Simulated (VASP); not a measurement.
# SrSnP (P4/nmm) in VASP: a series of runs, part 2 of 2

VASP 6.6.1. Earlier steps stand in the parts before.

## 3. Single point, PBEsol (26.83 Å³/atom)

This run uses another cell than the first one, of 26.83 Å³/atom.

File INCAR:

```
PREC     = Accurate       # precision mode
ENCUT    = 520            # plane-wave cutoff, eV
EDIFF    = 1E-7           # SCF threshold, eV
ISMEAR   = 0              # smearing method
SIGMA    = 0.1            # smearing width, eV
LREAL    = F              # projectors in reciprocal space
LASPH    = T              # aspherical terms in the spheres
NELM     = 100            # most SCF steps
ALGO     = Fast           # electronic algorithm
ISIF     = 2              # what is computed and relaxed
LWAVE    = F              # write WAVECAR
LCHARG   = F              # write CHGCAR
GGA      = PS             # functional
NBANDS   = 38             # bands
```

File KPOINTS:

```
regular mesh
0
Gamma
  8 8 4
```

File POSCAR:

```
SrSnP
1.0
    4.2770292720      0.0000000000      0.0000000000
    0.0000000000      4.2770292720      0.0000000000
    0.0000000000      0.0000000000      8.8004472375
Sr Sn P
2 2 2
Direct
    0.0000000000      0.5000000000      0.6683509567
    0.5000000000      0.0000000000      0.3316490433
    0.5000000000      0.0000000000      0.9481430225
    0.0000000000      0.5000000000      0.0518569775
    0.0000000000      0.5000000000      0.3301270513
    0.5000000000      0.0000000000      0.6698729487
```

Potentials or basis: VASP PAW PBE potentials, release 64 (Sr_sv, Sn_d, P).

Command:

```
> cat potpaw_PBE.64/Sr_sv/POTCAR potpaw_PBE.64/Sn_d/POTCAR potpaw_PBE.64/P/POTCAR > POTCAR
> mpirun -np 1 vasp_std > vasp.out
```

It took 12 min on 1 thread of Oxide Virtual Turin-like, shared host; peak memory 0.38 GiB.

It converged, with:

| Property | Result |
| --- | --- |
| Free energy | -28.2628 eV |
| Pressure | 1.6 GPa |
| Largest force | 0.019 eV/Å |
| Band gap on the k mesh | zero (bands 29 and 30 overlap by 3.08 eV) |

Forces on the atoms (eV/Å):
```
Sr   0.000  0.000  0.011
Sr   0.000  0.000 -0.011
Sn   0.000  0.000 -0.014
Sn   0.000  0.000  0.014
P    0.000  0.000 -0.019
P    0.000  0.000  0.019
```

Stress tensor (GPa, compression positive):
```
1.61 0.00 0.00
0.00 1.61 0.00
0.00 0.00 1.50
```

Levels at points of the mesh, in eV from the Fermi level:
| k point | band 26 | band 27 | band 28 | band 29 | band 30 | band 31 | band 32 | band 33 |
| --- | --- | --- | --- | --- | --- | --- | --- | --- |
| (0.00, 0.00, 0.00) | -1.45 | -0.42 | -0.42 | 0.04 | 0.04 | 1.00 | 2.05 | 2.81 |
| (0.50, 0.00, 0.00) | -1.99 | -1.61 | -1.61 | 1.44 | 1.44 | 1.54 | 1.54 | 2.92 |
| (0.50, 0.50, 0.00) | -2.33 | -1.52 | -1.52 | -1.47 | -1.47 | 2.60 | 2.60 | 3.00 |
| (0.00, 0.00, 0.50) | -1.14 | -0.67 | -0.67 | 0.62 | 0.62 | 0.71 | 1.12 | 1.77 |
| (0.50, 0.00, 0.50) | -2.58 | -1.63 | -1.63 | 1.60 | 1.60 | 2.02 | 2.02 | 2.38 |
| (0.50, 0.50, 0.50) | -1.95 | -1.74 | -1.74 | -0.52 | -0.52 | 0.81 | 0.81 | 2.35 |

Caveat: the PAW data sets were made with another functional, which shifts forces and pressure a little; spin-orbit coupling is left out, which moves the levels of the heavy elements.

## 4. Single point, PBEsol

This run uses another cell than the first one, of 27.66 Å³/atom.

File INCAR:

```
ALGO = Fast ; EDIFF = 1E-6
ENCUT = 520 ; GGA = PS
ISIF = 2 ; ISMEAR = 0
LASPH = True ; LCHARG = True
LELF = True ; LREAL = False
LVHAR = True ; LWAVE = False
NBANDS = 38 ; NELM = 80
PREC = Accurate ; SIGMA = 0.1
```

File KPOINTS:

```
k-points
0
Gamma
  8 8 4
```

File POSCAR:

```
SrSnP
1.0
    4.3211963896      0.0000000000      0.0000000000
    0.0000000000      4.3211963896      0.0000000000
    0.0000000000      0.0000000000      8.8881104999
Sr Sn P
2 2 2
Direct
    0.0000000000      0.5000000000      0.6675254681
    0.5000000000      0.0000000000      0.3324745319
    0.5000000000      0.0000000000      0.9479529145
    0.0000000000      0.5000000000      0.0520470855
    0.0000000000      0.5000000000      0.3287222811
    0.5000000000      0.0000000000      0.6712777189
```

Potentials or basis: VASP PAW PBE potentials, release 64 (Sr_sv, Sn_d, P).

Command:

```
> cat potpaw_PBE.64/Sr_sv/POTCAR potpaw_PBE.64/Sn_d/POTCAR potpaw_PBE.64/P/POTCAR > POTCAR
> mpirun -np 1 vasp_std > vasp.out
```

OUTCAR:

```text
EDIFF = 1E-6
   ENCUT = 520
   GGA = PS
   ISIF = 2
   ISMEAR = 0
   LASPH = True
   LREAL = False
   NELM = 80
   PREC = Accurate

 ion  position               nearest neighbor table
   1  0.000  0.500  0.668-   5 3.01   6 3.06   6 3.06   6 3.06   6 3.06   4 3.42   3 3.94   3 3.94
                             3 3.94   3 3.94   2 4.27   2 4.27   2 4.27   2 4.27
   2  0.500  0.000  0.332-   6 3.01   5 3.06   5 3.06   5 3.06   5 3.06   3 3.42   4 3.94   4 3.94
[... 1201 lines left out ...]
  -------------------------------------------------------------------------------------
  Total        0.1024609      0.1024609      0.0158400      0.0000000      0.0000000      0.0000000
  in kB        0.9891251      0.9891251      0.1529144      0.0000000      0.0000000      0.0000000
  external PRESSURE =       0.7103882 kB  Pullay stress =       0.0000000 kB

 VOLUME and BASIS-vectors are now :
 -----------------------------------------------------------------------------
  energy-cutoff  :      520.00
  volume of cell :      165.97
      direct lattice vectors                 reciprocal lattice vectors
     4.321196390  0.000000000  0.000000000     0.231417392  0.000000000  0.000000000
     0.000000000  4.321196390  0.000000000     0.000000000  0.231417392  0.000000000
     0.000000000  0.000000000  8.888110500     0.000000000  0.000000000  0.112509852

 POSITION                                       TOTAL-FORCE (eV/Angst)
 -----------------------------------------------------------------------------------
      0.00000      2.16060      5.93304         0.000000     -0.000000      0.008255
      2.16060      0.00000      2.95507        -0.000000      0.000000     -0.008255
      2.16060      0.00000      8.42551        -0.000000     -0.000000     -0.008488
      0.00000      2.16060      0.46260        -0.000000      0.000000      0.008488
      0.00000      2.16060      2.92172        -0.000000     -0.000000     -0.015189
      2.16060      0.00000      5.96639         0.000000      0.000000      0.015189
 -----------------------------------------------------------------------------------
    total drift:                                0.000000      0.000000      0.000000

  FREE ENERGIE OF THE ION-ELECTRON SYSTEM (eV)
  ---------------------------------------------------
  free  energy   TOTEN  =       -28.2892440767 eV

  energy  without entropy=      -28.2799219440  energy(sigma->0) =      -28.28458301
```

stdout:

```text
POSCAR found type information on POSCAR SrSnP
 POSCAR found :  3 types and       6 ions
 scaLAPACK will be used
 -----------------------------------------------------------------------------
|                                                                             |
|                                                                             |
[... 23 lines left out ...]
WARNING in EDDRMM: call to ZHEGV failed, returncode =   6  3     29
WARNING in EDDRMM: call to ZHEGV failed, returncode =   6  3     27
WARNING in EDDRMM: call to ZHEGV failed, returncode =   6  3     20
WARNING in EDDRMM: call to ZHEGV failed, returncode =   6  3     22
WARNING in EDDRMM: call to ZHEGV failed, returncode =   6  3     23
WARNING in EDDRMM: call to ZHEGV failed, returncode =   6  3     26
WARNING in EDDRMM: call to ZHEGV failed, returncode =   8  4     23
WARNING in EDDRMM: call to ZHEGV failed, returncode =   8  4     25
```

Run time: 16 min. Hardware: 1 thread of Oxide Virtual Turin-like, shared host; peak memory 0.39 GiB.

Results:

* Free energy: -28.2892 eV
* Pressure: 0.1 GPa
* Largest force: 0.015 eV/Å
* Band gap on the k mesh: zero (bands 29 and 30 overlap by 3.02 eV)

Forces on the atoms (eV/Å):
```
Sr   0.000  0.000  0.008
Sr   0.000  0.000 -0.008
Sn   0.000  0.000 -0.008
Sn   0.000  0.000  0.008
P    0.000  0.000 -0.015
P    0.000  0.000  0.015
```

Caveat: the PAW data sets were made with another functional, which shifts forces and pressure a little; spin-orbit coupling is left out, which moves the levels of the heavy elements.

## 5. Summary

| cell | further INCAR settings | gap on the mesh (eV) | pressure (GPa) | largest force (eV/Å) |
| --- | --- | --- | --- | --- |
| a = 4.232, b = 4.232, c = 8.710 Å, 6 atoms, atomic positions A | ALGO = Fast; EDIFF = 1e-07; NBANDS = 38 | none | 3.3 | 0.02 |
| a = 4.277, b = 4.277, c = 8.800 Å, 6 atoms, atomic positions B | ALGO = Fast; EDIFF = 1e-07; NBANDS = 38 | none | 1.6 | 0.02 |
| a = 4.321, b = 4.321, c = 8.888 Å, 6 atoms, atomic positions C | ALGO = Fast; EDIFF = 1e-06; NBANDS = 38 | none | 0.1 | 0.02 |

Alike in all rows: task single point; level PBEsol; potentials or basis VASP PAW PBE potentials, release 64 (Sr_sv, Sn_d, P); no spin polarisation; k mesh 8 × 8 × 4; cutoff (eV) 520; smearing gaussian 0.1 eV.

Caveats: the PAW data sets were made with another functional, which shifts forces and pressure a little; spin-orbit coupling is left out, which moves the levels of the heavy elements; the cell stands under pressure (at least some runs).

Absolute energies hang on the potentials; compare differences alone.
